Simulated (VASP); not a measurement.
# ScCd3 (P6_3/mmc) in VASP: single point with r2SCAN

Aim: the single point of ScCd3 with r2SCAN.

All numbers are computed with VASP 6.6.1; they aren't measurements. Logs are shortened: lines on timing, memory, paths and dates and some standing lists are left out, and cuts for length are marked.

## Step 1: The cell of the first run

Symmetry: P6_3/mmc, No. 194, hexagonal system. The conventional cell has a = 6.463 Å, b = 6.463 Å, c = 4.952 Å, α = 90.00°, β = 90.00°, γ = 120.00°. Within 4.1 Å of Sc (site symmetry -6m2) lie 12 Cd at 3.10 to 3.23 Å. Cd (site symmetry mm2) has 8 Cd at 3.10 to 3.23 Å and 4 Sc at 3.10 to 3.23 Å within 4.1 Å.

## Step 2: Single point, r2SCAN

Contents of POSCAR:

```
ScCd3
1.0
    6.4633744778      0.0000000000      0.0000000000
   -3.2316872389      5.5974464919      0.0000000000
    0.0000000000      0.0000000000      4.9515838600
Sc Cd
2 6
Direct
    0.3333333333      0.6666666667      0.2500000000
    0.6666666667      0.3333333333      0.7500000000
    0.8335034138      0.6670068276      0.2500000000
    0.1664965862      0.8335034138      0.7500000000
    0.3329931724      0.1664965862      0.2500000000
    0.1664965862      0.3329931724      0.7500000000
    0.8335034138      0.1664965862      0.2500000000
    0.6670068276      0.8335034138      0.7500000000
```

Contents of INCAR.step1:

```
SYSTEM = ScCd3
PREC = Accurate
ENCUT = 520
ISMEAR = -1
SIGMA = 0.1
LREAL = .False.
LASPH = .True.
NELM = 100
NBANDS = 57
GGA = PE
ALGO = Normal
EDIFF = 1E-4
LWAVE = .True.
LCHARG = .False.
```

Contents of INCAR.step2:

```
SYSTEM = ScCd3
PREC = Accurate
ENCUT = 520
EDIFF = 1E-6
ISMEAR = -1
SIGMA = 0.1
LREAL = .False.
LASPH = .True.
NELM = 100
ALGO = Normal
ISIF = 2
LWAVE = .False.
LCHARG = .False.
METAGGA = R2SCAN
LMIXTAU = .True.
NBANDS = 57
ISTART = 1
```

Contents of KPOINTS:

```
Automatic mesh
0
Gamma
  6 6 7
  0 0 0
```

Potentials or basis: VASP PAW PBE potentials, release 64 (Sc_sv, Cd).

Command:

```
$ cat potpaw_PBE.64/Sc_sv/POTCAR potpaw_PBE.64/Cd/POTCAR > POTCAR
$ cp INCAR.step1 INCAR
$ mpirun -np 1 vasp_std > vasp.out
$ cp INCAR.step2 INCAR
$ mpirun -np 1 vasp_std > vasp.out
```

OUTCAR:

```text
SYSTEM = ScCd3
   PREC = Accurate
   ENCUT = 520
   EDIFF = 1E-6
   ISMEAR = -1
   LREAL = .False.
   LASPH = .True.
   NELM = 100
   ISIF = 2
   METAGGA = R2SCAN
   ISTART = 1

 ion  position               nearest neighbor table
   1  0.333  0.667  0.250-   4 3.10   4 3.10   6 3.10   6 3.10   8 3.10   8 3.10   5 3.23   3 3.23
                             7 3.23   7 3.23   5 3.23   3 3.23
   2  0.667  0.333  0.750-   7 3.10   7 3.10   3 3.10   3 3.10   5 3.10   5 3.10   8 3.23   6 3.23
                             4 3.23   4 3.23   8 3.23   6 3.23
   3  0.834  0.667  0.250-   4 3.10   4 3.10   8 3.10   8 3.10   2 3.10   2 3.10   5 3.23   7 3.23
                             1 3.23   1 3.23   7 3.23   5 3.23
   4  0.166  0.834  0.750-   5 3.10   5 3.10   3 3.10   3 3.10   1 3.10   1 3.10   6 3.23   8 3.23
                             2 3.23   2 3.23   6 3.23   8 3.23
   5  0.333  0.166  0.250-   4 3.10   4 3.10   6 3.10   6 3.10   2 3.10   2 3.10   3 3.23   7 3.23
                             1 3.23   1 3.23   3 3.23   7 3.23
   6  0.166  0.333  0.750-   7 3.10   7 3.10   5 3.10   5 3.10   1 3.10   1 3.10   8 3.23   4 3.23
                             2 3.23   2 3.23   4 3.23   8 3.23
   7  0.834  0.166  0.250-   8 3.10   8 3.10   6 3.10   6 3.10   2 3.10   2 3.10   3 3.23   5 3.23
                             1 3.23   1 3.23   3 3.23   5 3.23
   8  0.667  0.834  0.750-   7 3.10   7 3.10   3 3.10   3 3.10   1 3.10   1 3.10   6 3.23   4 3.23
                             2 3.23   2 3.23   6 3.23   4 3.23

  LATTYP: Found a hexagonal cell.
 ALAT       =     6.4633744778
 C/A-ratio  =     0.7660988663

  Lattice vectors:

 A1 = (   6.4633744778,   0.0000000000,   0.0000000000)
 A2 = (  -3.2316872389,   5.5974464919,   0.0000000000)
 A3 = (   0.0000000000,   0.0000000000,   4.9515838600)

Analysis of symmetry for initial positions (statically):
=====================================================================
 Subroutine PRICEL returns:
 Original cell was already a primitive cell.

 Routine SETGRP: Setting up the symmetry group for a
 hexagonal supercell.

 Subroutine GETGRP returns: Found 24 space group operations
 (whereof 12 operations were pure point group operations)
 out of a pool of 24 trial point group operations.

The static configuration has the point symmetry D_3d.
 The point group associated with its full space group is D_6h.

Analysis of symmetry for dynamics (positions and initial velocities):
=====================================================================
 Subroutine PRICEL returns:
 Original cell was already a primitive cell.

 Routine SETGRP: Setting up the symmetry group for a
 hexagonal supercell.

 Subroutine GETGRP returns: Found 24 space group operations
 (whereof 12 operations were pure point group operations)
 out of a pool of 24 trial point group operations.

The dynamic configuration has the point symmetry D_3d.
 The point group associated with its full space group is D_6h.

 Subroutine INISYM returns: Found 24 space group operations
 (whereof 12 operations are pure point group operations),
 and found     1 'primitive' translations

----------------------------------------------------------------------------------------

                                     Primitive cell

  volume of cell :     179.1403

  direct lattice vectors                    reciprocal lattice vectors
     6.463374478  0.000000000  0.000000000     0.154717942  0.089326446  0.000000000
    -3.231687239  5.597446492  0.000000000     0.000000000  0.178652891  0.000000000
     0.000000000  0.000000000  4.951583860     0.000000000  0.000000000  0.201955582

  length of vectors
     6.463374478  6.463374478  4.951583860     0.178652891  0.178652891  0.201955582

  position of ions in fractional coordinates (direct lattice)
     0.333333333  0.666666667  0.250000000
     0.666666667  0.333333333  0.750000000
     0.833503414  0.667006828  0.250000000
     0.166496586  0.833503414  0.750000000
     0.332993172  0.166496586  0.250000000
     0.166496586  0.332993172  0.750000000
     0.833503414  0.166496586  0.250000000
     0.667006828  0.833503414  0.750000000

  ion indices of the primitive-cell ions
   primitive index   ion index
                 1           1
                 2           2
                 3           3
                 4           4
                 5           5
                 6           6
                 7           7
                 8           8

----------------------------------------------------------------------------------------

 KPOINTS: Automatic mesh

Automatic generation of k-mesh.
 Grid dimensions read from file:
 generate k-points for:    6    6    7

 Generating k-lattice:

  Cartesian coordinates                     Fractional coordinates (reciprocal lattice)
     0.025786324  0.014887741  0.000000000     0.166666667  0.000000000  0.000000000
     0.000000000  0.029775482  0.000000000     0.000000000  0.166666667  0.000000000
     0.000000000  0.000000000  0.028850797     0.000000000  0.000000000  0.142857143

  Length of vectors
     0.029775482  0.029775482  0.028850797

  Shift w.r.t. Gamma in fractional coordinates (k-lattice)
     0.000000000  0.000000000  0.000000000

 Subroutine IBZKPT returns following result:
 ===========================================

 Found     28 irreducible k-points:

 Following reciprocal coordinates:
            Coordinates               Weight
  0.000000  0.000000  0.000000      1.000000
  0.166667 -0.000000  0.000000      6.000000
  0.333333 -0.000000  0.000000      6.000000
  0.500000 -0.000000  0.000000      3.000000
  0.166667  0.166667  0.000000      6.000000
  0.333333  0.166667  0.000000     12.000000
[... 16 lines left out ...]
  0.166667 -0.000000  0.428571     12.000000
  0.333333 -0.000000  0.428571     12.000000
 [... further k-points ...]
   k-points           NKPTS =     28   k-points in BZ     NKDIM =     28   number of bands    NBANDS=     57
   number of dos      NEDOS =    301   number of ions     NIONS =      8
   total plane-waves  NPLWV =  92160
   dimension x,y,z NGX =    48 NGY =   48 NGZ =   40
   dimension x,y,z NGXF=    96 NGYF=   96 NGZF=   80
   ions per type =               2   6
   NGX,Y,Z   is equivalent  to a cutoff of  12.35, 12.35, 13.43 a.u.
   NGXF,Y,Z  is equivalent  to a cutoff of  24.69, 24.69, 26.86 a.u.
 SYSTEM =  ScCd3
   PREC   = accura    normal or accurate (medium, high low for compatibility)
   ISTART =      1    job   : 0-new  1-cont  2-samecut
   ICHARG =      0    charge: 1-file 2-atom 10-const
   ISPIN  =      1    spin polarized calculation?
   LNONCOLLINEAR =      F non collinear calculations
   LSORBIT =      F    spin-orbit coupling
   LASPH  =      T    aspherical Exc in radial PAW
   ENCUT  =  520.0 eV  38.22 Ry    6.18 a.u.  12.02 12.02  9.21*2*pi/ulx,y,z
   NELM   =    100;   NELMIN=  2; NELMDL=  0     # of ELM steps
   EDIFF  = 0.1E-05   stopping-criterion for ELM
   LREAL  =      F    real-space projection
[... 7 lines left out ...]
   TEBEG  =    0.0;   TEEND  =   0.0 temperature during run
   PSTRESS=    0.0 pullay stress
   NELECT =      94.0000    total number of electrons
   NUPDOWN=      -1.0000    fix difference up-down
   EMIN   =  10.00;   EMAX   =-10.00  energy-range for DOS
   EFERMI =   0.00;   METHOD = LEGACY
   ISMEAR =    -1;   SIGMA  =   0.10  broadening in eV -4-tet -1-fermi 0-gaus
   EFERMI_NEDOS =   21; number of points for ismear=-14 and -15
   IALGO  =     38    algorithm
   IMIX   =      4    mixing-type and parameters
     AMIX     =   0.40;   BMIX     =  1.00
     AMIX_MAG =   1.60;   BMIX_MAG =  1.00
  volume/ion in A,a.u.               =      22.39       151.11
  Fermi-wavevector in a.u.,A,eV,Ry     =   1.320443  2.495275 23.722705  1.743570
  Thomas-Fermi vector in A             =   2.450269
   LORBIT       =      0    0 simple, 1 ext, 2 COOP (PROOUT), +10 PAW based schemes
   METAGGA = R2SCAN    functional components
   LHFCALC =     F    Hartree Fock is set to
   AEXX    =    0.0000 exact exchange contribution
   IVDW    =     0    specifies the selected vdW correction
   LEPSILON=     F    determine dielectric tensor
   LRPA    =     F    only Hartree local field effects (RPA)
 non-spin polarized calculation
  energy-cutoff  :      520.00
  volume of cell :      179.14
 maximum number of plane-waves:      4856
   NGX = 25   NGY = 25   NGZ = 19

 number of electron      94.0000060 magnetization

 Free energy of the ion-electron system (eV)
  ---------------------------------------------------
  ext. energy  EPLUGINS =         0.00000000
  ---------------------------------------------------
  free energy    TOTEN  =      -145.30900150 eV

  energy without entropy =     -145.15014638  energy(sigma->0) =     -145.22957394

 E-fermi :   3.0189     XC(G=0): -11.5246

 val. band max:        3.0071163053   @ k =   0.5000  -0.0000   0.2857
 cond. band min:       3.0321159611   @ k =   0.1667  -0.0000   0.1429
 fundamental gap:      0.0249996558
 Fermi energy:         3.0188518704

 k-point     1 :       0.0000    0.0000    0.0000
  band No.  band energies     occupation
      1     -49.3078      2.00000
      2     -49.3071      2.00000
      3     -27.0100      2.00000
      4     -27.0042      2.00000
      5     -26.9442      2.00000
      6     -26.9442      2.00000
[... 49 lines left out ...]
     56       5.4534      0.00000
     57       6.3603      0.00000

 k-point     2 :       0.1667   -0.0000    0.0000
  band No.  band energies     occupation
      1     -49.3078      2.00000
      2     -49.3071      2.00000
      3     -27.0096      2.00000
      4     -27.0046      2.00000
      5     -26.9444      2.00000
      6     -26.9441      2.00000
[... 49 lines left out ...]
     56       5.7382      0.00000
     57       6.2329      0.00000
[... 1258 lines left out ...]
     56       5.1979      0.00000
     57       6.2882      0.00000

 k-point    24 :       0.3333   -0.0000    0.4286
  band No.  band energies     occupation
      1     -49.3074      2.00000
      2     -49.3073      2.00000
      3     -27.0098      2.00000
      4     -27.0090      2.00000
      5     -26.9416      2.00000
      6     -26.9415      2.00000
[... 49 lines left out ...]
     56       5.2808      0.00000
     57       6.5117      0.00000

 [... further k-points ...]

------------------------ aborting loop because EDIFF is reached ----------------------------------------

  FORCE on cell =-STRESS in cart. coord.  units (eV):
  Direction    XX          YY          ZZ          XY          YZ          ZX
  --------------------------------------------------------------------------------------
  -------------------------------------------------------------------------------------
  Total       -3.5590518     -3.5590518     -3.8059238      0.0000000     -0.0000000      0.0000000
  in kB      -31.8310881    -31.8310881    -34.0390372      0.0000000     -0.0000000      0.0000000
  external PRESSURE =     -32.5670711 kB  Pullay stress =       0.0000000 kB

 VOLUME and BASIS-vectors are now :
 -----------------------------------------------------------------------------
  energy-cutoff  :      520.00
  volume of cell :      179.14
      direct lattice vectors                 reciprocal lattice vectors
     6.463374478  0.000000000  0.000000000     0.154717942  0.089326446  0.000000000
    -3.231687239  5.597446492  0.000000000     0.000000000  0.178652891  0.000000000
     0.000000000  0.000000000  4.951583860     0.000000000  0.000000000  0.201955582

 POSITION                                       TOTAL-FORCE (eV/Angst)
 -----------------------------------------------------------------------------------
     -0.00000      3.73163      1.23790         0.000000     -0.000000      0.000000
      3.23169      1.86582      3.71369         0.000000      0.000000      0.000000
      3.23169      3.73354      1.23790         0.000000     -0.000221      0.000000
     -1.61749      4.66549      3.71369         0.000191     -0.000111     -0.000000
      1.61419      0.93196      1.23790         0.000191      0.000111      0.000000
     -0.00000      1.86391      3.71369         0.000000      0.000221      0.000000
      4.84918      0.93196      1.23790        -0.000191      0.000111      0.000000
      1.61749      4.66549      3.71369        -0.000191     -0.000111     -0.000000
 -----------------------------------------------------------------------------------
    total drift:                               -0.000000      0.000000      0.000000

  FREE ENERGIE OF THE ION-ELECTRON SYSTEM (eV)
  ---------------------------------------------------
  free  energy   TOTEN  =      -145.3090014981 eV

  energy  without entropy=     -145.1501463780  energy(sigma->0) =     -145.22957394
```

Wall time 30 min (1 thread of Intel Xeon 8481C, shared host); peak memory 0.47 GiB.

What came out:

```
Free energy            : -145.3090 eV
Pressure               : -3.3 GPa
Band gap on the k mesh : zero (bands 47 and 48 overlap by 1.95 eV)
```

Stress tensor (GPa, compression positive):
```
-3.18  0.00  0.00
 0.00 -3.18  0.00
 0.00  0.00 -3.40
```

Caveat: the cell stands under tension; the PAW data sets were made with another functional, which shifts forces and pressure a little.

The gap in the log of VASP goes by the Fermi energy; the results here count the filled bands.